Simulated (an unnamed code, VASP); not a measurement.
# In2O3 in two plane-wave programs, part 3 of 3

Aim: how closely do two programs agree when they are given the same cell, functional and k mesh?

VASP 6.6.1 and the unnamed code.

So far. Step 2 (VASP: band structure, PBE): The run ends at a pressure of 8.31 GPa, with forces up to 0.15 eV/Å. Step 5 (VASP: band structure, r2SCAN): The run ends at a pressure of 2.62 GPa, with forces up to 0.072 eV/Å.

### 8. VASP: band structure, r2SCAN, spin-orbit coupling

Level of this step: r2SCAN, spin-orbit coupling; plane waves and PAW (In_d, O) (VASP).

Levels along a path test the potential and the projectors away from the mesh points.

Contents of INCAR:

```
SYSTEM = In2O3
PREC = Accurate
ENCUT = 460
EDIFF = 1E-06
NELM = 100
ISMEAR = 0
SIGMA = 0.03
LREAL = .FALSE.
ALGO = Normal
METAGGA = R2SCAN
LASPH = .TRUE.
LNONCOLLINEAR = .TRUE.
MAGMOM = 0 0 0 0 0 0 0 0 0 0 0 0 0 0 0 0 0 0 0 0 0 0 0 0 0 0 0 0 0 0
NBANDS = 108
GGA_COMPAT = .FALSE.
LSORBIT = .TRUE.
LORBIT = 11
LWAVE = .FALSE.
LCHARG = .FALSE.
KPAR = 8
NCORE = 2
```

Contents of POSCAR:

```
In2O3
1.0
    2.7435000000      1.5839604635      4.8366666667
   -2.7435000000      1.5839604635      4.8366666667
    0.0000000000     -3.1679209270      4.8366666667
In O
4 6
Direct
    0.8570255814      0.8570255814      0.8570255814
    0.6429744186      0.6429744186      0.6429744186
    0.1429744186      0.1429744186      0.1429744186
    0.3570255814      0.3570255814      0.3570255814
    0.0459967389      0.7500000000      0.4540032611
    0.7500000000      0.4540032611      0.0459967389
    0.4540032611      0.0459967389      0.7500000000
    0.9540032611      0.2500000000      0.5459967389
    0.2500000000      0.5459967389      0.9540032611
    0.5459967389      0.9540032611      0.2500000000
```

Contents of KPOINTS:

```
Automatic mesh
0
Gamma
4 4 4
0 0 0
```

Contents of KPOINTS_OPT:

```
Line mode
8
Line-mode
Reciprocal
  0.00000000   0.00000000   0.00000000 GAMMA
  0.50000000   0.00000000   0.00000000 L

  0.50000000   0.00000000   0.00000000 L
  0.50000000   0.23816651  -0.23816651 B1

  0.76183349   0.50000000   0.23816651 B
  0.50000000   0.50000000   0.50000000 Z

  0.50000000   0.50000000   0.50000000 Z
  0.00000000   0.00000000   0.00000000 GAMMA

  0.00000000   0.00000000   0.00000000 GAMMA
  0.36908326   0.00000000  -0.36908326 X

  0.63091674   0.36908326   0.00000000 Q
  0.50000000   0.50000000   0.00000000 F

  0.50000000   0.50000000   0.00000000 F
  0.63091674   0.63091674   0.23816651 P1

  0.63091674   0.63091674   0.23816651 P1
  0.50000000   0.50000000   0.50000000 Z

  0.50000000   0.00000000   0.00000000 L
  0.76183349   0.36908326   0.36908326 P
```

The projector-augmented-wave data sets are In_d and O (PBE family, release 64).

Started as:

```
$ mpirun -np 16 vasp_ncl
```

Numbers of over 12 decimals in the logs are rounded to 6 here.

Log:

```text
[banner, memory and clock lines left out]
running   16 mpi-ranks, on    1 nodes
[...]
[... a notice as in an earlier step ...]

 LDA part: xc-table for (None), standard interpolation
 POSCAR, INCAR and KPOINTS ok, starting setup
[...]
entering main loop
       N       E                     dE             d eps       ncg     rms          rms(c)
DAV:   1     0.130723394249E+04    0.13072E+04   -0.36254E+04  2856   0.223E+03
DAV:   2     0.181266830487E+03   -0.11260E+04   -0.10723E+04  2832   0.669E+02
DAV:   3    -0.138456385660E+03   -0.31972E+03   -0.30417E+03  3004   0.306E+02
DAV:   4    -0.174927400470E+03   -0.36471E+02   -0.35733E+02  3760   0.112E+02
[...]
DAV:  13    -0.144569772234E+03    0.87684E-04   -0.27623E-04  4048   0.194E-01    0.110E-01
DAV:  14    -0.144569770364E+03    0.18698E-05   -0.43391E-05  3436   0.358E-02    0.774E-02
DAV:  15    -0.144569770966E+03   -0.60169E-06   -0.23812E-06  2744   0.184E-02
   1 F= -.14456977E+03 E0= -.14456977E+03  d E =-.466724E-11  mag=     0.0000    -0.0000    -0.0000
 Start KPOINTS_OPT (optional k-point list driver)
k-point batch [1-13\72]
       N       E                     dE             ncg
DAV:   1     0.148030809063E+05   -0.72876E+02     2916
DAV:   2     0.303969754112E+03   -0.14499E+05     2848
DAV:   3    -0.359250268130E+04   -0.38965E+04     3000
DAV:   4    -0.402689360425E+04   -0.43439E+03     3632
[...]
DAV:   8    -0.404181813189E+04   -0.51689E-03     4408
DAV:   9    -0.404181815244E+04   -0.20545E-04     4160
DAV:  10    -0.404181815303E+04   -0.59206E-06     2096
[...]
k-point batch [66-72\72]
       N       E                     dE             ncg
DAV:   1     0.178393083622E+05   -0.54136E+04     1576
DAV:   2     0.100885047883E+05   -0.77508E+04     1520
DAV:   3     0.796660752265E+04   -0.21219E+04     1620
DAV:   4     0.773959513454E+04   -0.22701E+03     1936
[...]
DAV:   8     0.773165058960E+04   -0.23512E-03     2360
DAV:   9     0.773165058015E+04   -0.94545E-05     2096
DAV:  10     0.773165057966E+04   -0.48658E-06     1224
```

OUTCAR, selected parts (step 8):

```text
  Total        2.1378533      2.1378533      1.8584521      0.0000000      0.0000000      0.0000000
  in kB       27.1607513     27.1607513     23.6110472      0.0000000      0.0000000      0.0000000
  external PRESSURE =      25.9775166 kB  Pullay stress =       0.0000000 kB

 POSITION                                       TOTAL-FORCE (eV/Angst)
 -----------------------------------------------------------------------------------
      0.00000      0.00000     12.43544         0.000000      0.000000      0.073198
      0.00000      0.00000      9.32956         0.000000      0.000000     -0.073198
      0.00000      0.00000      2.07456         0.000000      0.000000     -0.073198
      0.00000      0.00000      5.18044         0.000000      0.000000      0.073198
     -1.93143     -0.17742      6.04583         0.027832      0.048207      0.000000
      0.81207      1.76138      6.04583         0.027832     -0.048207      0.000000
      1.11937     -1.58396      6.04583        -0.055664      0.000000     -0.000000
      1.93143      0.17742      8.46417        -0.027832     -0.048207      0.000000
     -0.81207     -1.76138      8.46417        -0.027832      0.048207      0.000000
     -1.11937      1.58396      8.46417         0.055664      0.000000      0.000000
 -----------------------------------------------------------------------------------
    total drift:                               -0.000000     -0.000000     -0.000000

  FREE ENERGIE OF THE ION-ELECTRON SYSTEM (eV)
  ---------------------------------------------------
  free  energy   TOTEN  =      -144.5697709658 eV

  energy  without entropy=     -144.5697709658  energy(sigma->0) =     -144.56977097

 magnetization (x)
# of ion       s       p       d       tot
------------------------------------------
    1        0.000   0.000   0.000   0.000
    2        0.000   0.000   0.000   0.000
    3        0.000   0.000   0.000   0.000
    4        0.000   0.000   0.000   0.000
    5       -0.000  -0.000   0.000  -0.000
    6       -0.000  -0.000   0.000  -0.000
    7        0.000   0.000   0.000   0.000
    8       -0.000  -0.000   0.000  -0.000
    9       -0.000  -0.000   0.000  -0.000
   10        0.000   0.000   0.000   0.000
--------------------------------------------------
tot          0.000  -0.000   0.000  -0.000

 magnetization (y)
# of ion       s       p       d       tot
------------------------------------------
    1       -0.000   0.000   0.000   0.000
    2        0.000  -0.000  -0.000  -0.000
    3       -0.000   0.000   0.000   0.000
    4        0.000  -0.000  -0.000  -0.000
    5       -0.000  -0.000   0.000  -0.000
    6        0.000   0.000   0.000   0.000
    7        0.000   0.000   0.000   0.000
    8       -0.000  -0.000   0.000  -0.000
    9        0.000   0.000   0.000   0.000
   10        0.000   0.000   0.000   0.000
--------------------------------------------------
tot         -0.000  -0.000  -0.000  -0.000

 magnetization (z)
# of ion       s       p       d       tot
------------------------------------------
    1       -0.000  -0.000  -0.000  -0.000
    2        0.000   0.000   0.000   0.000
    3       -0.000  -0.000  -0.000  -0.000
    4        0.000   0.000   0.000   0.000
    5        0.000  -0.000   0.000  -0.000
    6       -0.000   0.000   0.000   0.000
    7        0.000   0.000   0.000   0.000
    8        0.000  -0.000   0.000  -0.000
    9       -0.000   0.000   0.000   0.000
   10        0.000   0.000   0.000   0.000
--------------------------------------------------
tot          0.000   0.000  -0.000   0.000

[... 1 part as in an earlier step ...]

[... 2 further parts left out ...]
[key lines of the parts left out:]
E-fermi :   5.3697
```

The run ends at a pressure of 2.60 GPa, with forces up to 0.073 eV/Å.

### 9. The unnamed code: band structure, r2SCAN, spin-orbit coupling

The same cell, functional, mesh and smearing now go to the unnamed code, which takes its cutoff from its data sets.

Contents of input.yaml:

```yaml
crystal:
  lattice:
    - [2.7435, 1.5839604635, 4.8366666667]
    - [-2.7435, 1.5839604635, 4.8366666667]
    - [0.0, -3.167920927, 4.8366666667]
  atoms:
    - { symbol: In, position: [0.8570255814, 0.8570255814, 0.8570255814] }
    - { symbol: In, position: [0.6429744186, 0.6429744186, 0.6429744186] }
    - { symbol: In, position: [0.1429744186, 0.1429744186, 0.1429744186] }
    - { symbol: In, position: [0.3570255814, 0.3570255814, 0.3570255814] }
    - { symbol: O, position: [0.0459967389, 0.75, 0.4540032611] }
    - { symbol: O, position: [0.75, 0.4540032611, 0.0459967389] }
    - { symbol: O, position: [0.4540032611, 0.0459967389, 0.75] }
    - { symbol: O, position: [0.9540032611, 0.25, 0.5459967389] }
    - { symbol: O, position: [0.25, 0.5459967389, 0.9540032611] }
    - { symbol: O, position: [0.5459967389, 0.9540032611, 0.25] }
hamiltonian:
  xc: r2scan
  pseudopotentials: { kind: paw_fr }
magnetization:
  noncollinear: true
  spin_orbit: true
kpoints:
  mp_grid: { grid: [4, 4, 4] }
  band_path:
    path:
      - [0.0, 0.0, 0.0]
      - [0.14286, 0.0, 0.0]
      - [0.28571, 0.0, 0.0]
      - [0.5, 0.0, 0.0]
      - [0.5, 0.03402, -0.03402]
      - [0.5, 0.1361, -0.1361]
      - [0.5, 0.20414, -0.20414]
      - [0.72443, 0.5, 0.27557]
      - [0.64962, 0.5, 0.35038]
      - [0.5374, 0.5, 0.4626]
      - [0.5, 0.5, 0.5]
      - [0.35714, 0.35714, 0.35714]
      - [0.14286, 0.14286, 0.14286]
      - [0.0, 0.0, 0.0]
      - [0.10545, 0.0, -0.10545]
      - [0.2109, 0.0, -0.2109]
      - [0.36908, 0.0, -0.36908]
      - [0.61221, 0.38779, 0.0]
      - [0.55611, 0.44389, 0.0]
      - [0.5187, 0.4813, 0.0]
      - [0.5, 0.5, 0.0]
      - [0.55611, 0.55611, 0.10207]
      - [0.59351, 0.59351, 0.17012]
      - [0.63092, 0.63092, 0.23817]
      - [0.59351, 0.59351, 0.31298]
      - [0.5374, 0.5374, 0.42519]
      - [0.5, 0.5, 0.5]
      - [0.57481, 0.10545, 0.10545]
      - [0.64962, 0.2109, 0.2109]
      - [0.76183, 0.36908, 0.36908]
    npoints: 1
scf:
  occupations: { method: gaussian, width: 0.03 }
  n_extra_bands: 22
output:
  forces: true
  stress: true
  eigenvalues: true
```

Started as:

```
$ dft run input.yaml --threads 4 --pin off --max-ram 9216MiB --backend cpu --events-out ev --progress --plain --runs-dir out
```

Log:

```text
[...]
non-collinear run that drives no moment, with spin-orbit: no starting moment large enough to seed its density (crystal.atoms[].spin), no starting occupations that ask for one, no magnetisation constraint and no magnetic field, so the semilocal B_xc is pinned to zero
Crystal: 10 atoms, lattice volume = 126.109 Å³
[...]
k-point 1: bands = [... 84 lower, 8.4292, 8.4292, 8.5934, 8.5934, 12.0114, 12.0114, 15.3595, 15.3595, ... 18 higher]
  k-point 2: bands = [... 84 lower, 8.5388, 8.5388, 8.5388, 8.5388, 14.2059, 14.2059, 14.2059, 14.2059, ... 18 higher]
  k-point 12: bands = [... 84 lower, 8.4160, 8.4160, 8.4160, 8.4160, 13.6217, 13.6217, 13.6217, 13.6217, ... 18 higher]
[key lines of the parts left out:]
SCF converged after 8 iterations
Magnetization: |M| = 0.0000 μB,  M = (+0.0000, +0.0000, +0.0000) μB
Free energy (F): -25822.764407 eV
Fermi energy:    9.539685 eV
P = ⅓ Tr σ = 2.0268 GPa (20.268 kbar)
```

Wall time 79 s (4 threads of Arm Neoverse V1, shared host); peak memory 1.8 GiB; 5.1 min of CPU time.

### 10. Side by side

What differs besides the data sets and the points named for the pairs above, as far as they apply: spin-orbit coupling enters by fully relativistic files in the unnamed code and inside the spheres in VASP. Total energies have different zeros and are not compared.

The two programs side by side:

```csv
quantity,unnamed code,VASP,difference
pressure (GPa),2.03,2.60,-0.57
gap over the path points (eV),1.879,1.888,-0.009
```

Forces (eV/Å; atoms numbered as in POSCAR):

```csv
atom,"unnamed code x, y, z","VASP x, y, z"
In1,"0.000, 0.000, 0.051","0.000, 0.000, 0.073"
In2,"0.000, 0.000, -0.051","0.000, 0.000, -0.073"
In3,"0.000, 0.000, -0.051","0.000, 0.000, -0.073"
In4,"0.000, 0.000, 0.051","0.000, 0.000, 0.073"
O5,"0.026, 0.044, 0.000","0.028, 0.048, 0.000"
O6,"0.026, -0.044, 0.000","0.028, -0.048, 0.000"
O7,"-0.051, 0.000, 0.000","-0.056, 0.000, 0.000"
O8,"-0.026, -0.044, 0.000","-0.028, -0.048, 0.000"
O9,"-0.026, 0.044, 0.000","-0.028, 0.048, 0.000"
O10,"0.051, 0.000, 0.000","0.056, 0.000, 0.000"
```

Levels at points of the path, from each program's valence-band top (eV; 8 filled, then empty):

```csv
k (reciprocal lattice),unnamed code,VASP
0.000 0.000 0.000,-0.27 -0.27 -0.26 -0.26 -0.03 -0.03 -0.01 -0.01 1.88 1.88 6.21 6.21 7.07 7.07,-0.27 -0.27 -0.26 -0.26 -0.03 -0.03 -0.01 -0.01 1.89 1.89 6.22 6.22 7.07 7.07
0.143 0.000 0.000,-0.24 -0.24 -0.19 -0.19 -0.16 -0.16 -0.07 -0.07 2.52 2.52 6.46 6.46 6.95 6.95,-0.24 -0.24 -0.19 -0.19 -0.16 -0.16 -0.07 -0.07 2.52 2.52 6.46 6.46 6.95 6.95
0.286 0.000 0.000,-0.49 -0.49 -0.47 -0.47 -0.16 -0.16 -0.01 -0.01 3.72 3.72 6.73 6.73 6.79 6.79,-0.49 -0.49 -0.47 -0.47 -0.16 -0.16 0.00 0.00 3.73 3.73 6.73 6.73 6.80 6.80
0.500 0.000 0.000,-0.71 -0.71 -0.71 -0.71 -0.07 -0.07 -0.07 -0.07 5.60 5.60 5.60 5.60 6.63 6.63,-0.71 -0.71 -0.71 -0.71 -0.07 -0.07 -0.07 -0.07 5.61 5.61 5.61 5.61 6.63 6.63
0.500 0.034 -0.034,-0.67 -0.67 -0.67 -0.67 -0.07 -0.07 -0.07 -0.07 5.61 5.61 5.61 5.61 6.64 6.64,-0.67 -0.67 -0.67 -0.67 -0.07 -0.07 -0.07 -0.07 5.62 5.62 5.62 5.62 6.64 6.64
0.500 0.136 -0.136,-0.33 -0.33 -0.32 -0.32 -0.12 -0.12 -0.12 -0.12 5.82 5.82 5.84 5.84 6.67 6.67,-0.33 -0.33 -0.32 -0.32 -0.12 -0.12 -0.12 -0.12 5.83 5.83 5.84 5.84 6.67 6.67
0.500 0.204 -0.204,-0.29 -0.29 -0.29 -0.29 -0.14 -0.14 -0.14 -0.14 6.15 6.15 6.17 6.17 6.60 6.60,-0.29 -0.29 -0.29 -0.29 -0.14 -0.14 -0.14 -0.14 6.16 6.16 6.17 6.17 6.61 6.61
0.724 0.500 0.276,-0.42 -0.42 -0.42 -0.42 -0.18 -0.18 -0.17 -0.17 6.18 6.18 6.19 6.19 6.80 6.80,-0.42 -0.42 -0.42 -0.42 -0.18 -0.18 -0.17 -0.17 6.19 6.19 6.20 6.20 6.80 6.80
0.650 0.500 0.350,-0.55 -0.55 -0.54 -0.54 -0.21 -0.21 -0.21 -0.21 5.69 5.69 5.70 5.70 7.42 7.42,-0.55 -0.55 -0.54 -0.54 -0.21 -0.21 -0.21 -0.21 5.70 5.70 5.70 5.70 7.42 7.42
0.537 0.500 0.463,-0.24 -0.24 -0.24 -0.24 -0.19 -0.19 -0.19 -0.19 5.07 5.07 5.07 5.07 7.96 7.96,-0.24 -0.24 -0.24 -0.24 -0.19 -0.19 -0.19 -0.19 5.08 5.08 5.08 5.08 7.97 7.97
```

The forces differ by 8.4 meV/Å r.m.s., which is 23.1 % of the r.m.s. force of 0.04 eV/Å (both taken over all components). Among the levels compared (up to four filled and three empty ones at each point), filled levels agree within 3 meV and empty ones within 11 meV. The unnamed code's pressure holds a Pulay correction of 0.08 GPa; VASP's holds none.

### 11. Summary of results

```
difference in gap over the path points (band structure, PBE)                         : 0.0054 eV
r.m.s. force difference (band structure, PBE)                                        : 6.0 meV/Å
difference in gap over the path points (band structure, r2SCAN)                      : -0.011 eV
r.m.s. force difference (band structure, r2SCAN)                                     : 8.6 meV/Å
difference in pressure (band structure, r2SCAN)                                      : -0.54 GPa
difference in gap over the path points (band structure, r2SCAN, spin-orbit coupling) : -0.0091 eV
r.m.s. force difference (band structure, r2SCAN, spin-orbit coupling)                : 8.4 meV/Å
difference in pressure (band structure, r2SCAN, spin-orbit coupling)                 : -0.57 GPa
```

In words: The r.m.s. force difference is 8.6 meV/Å (band structure, r2SCAN), within the 12 meV/Å picked in this series as the mark of a large difference. 1 further run on this material is not shown. Differences of this kind measure data sets and numerical settings, not the functional's error against experiment.

[Lines on the potential files, build, host, timing and source positions are cut from VASP's logs without a mark.]

[Logs are printed without paths, hosts, clocks, repeated set-up lines and the standing remarks that a program may print on its own settings, such as how far it seeks lower states.]

[Hosts, paths, dates, database ids (printed as entryN), source tags and the programs' standing remarks are cut or masked in the printed files.]
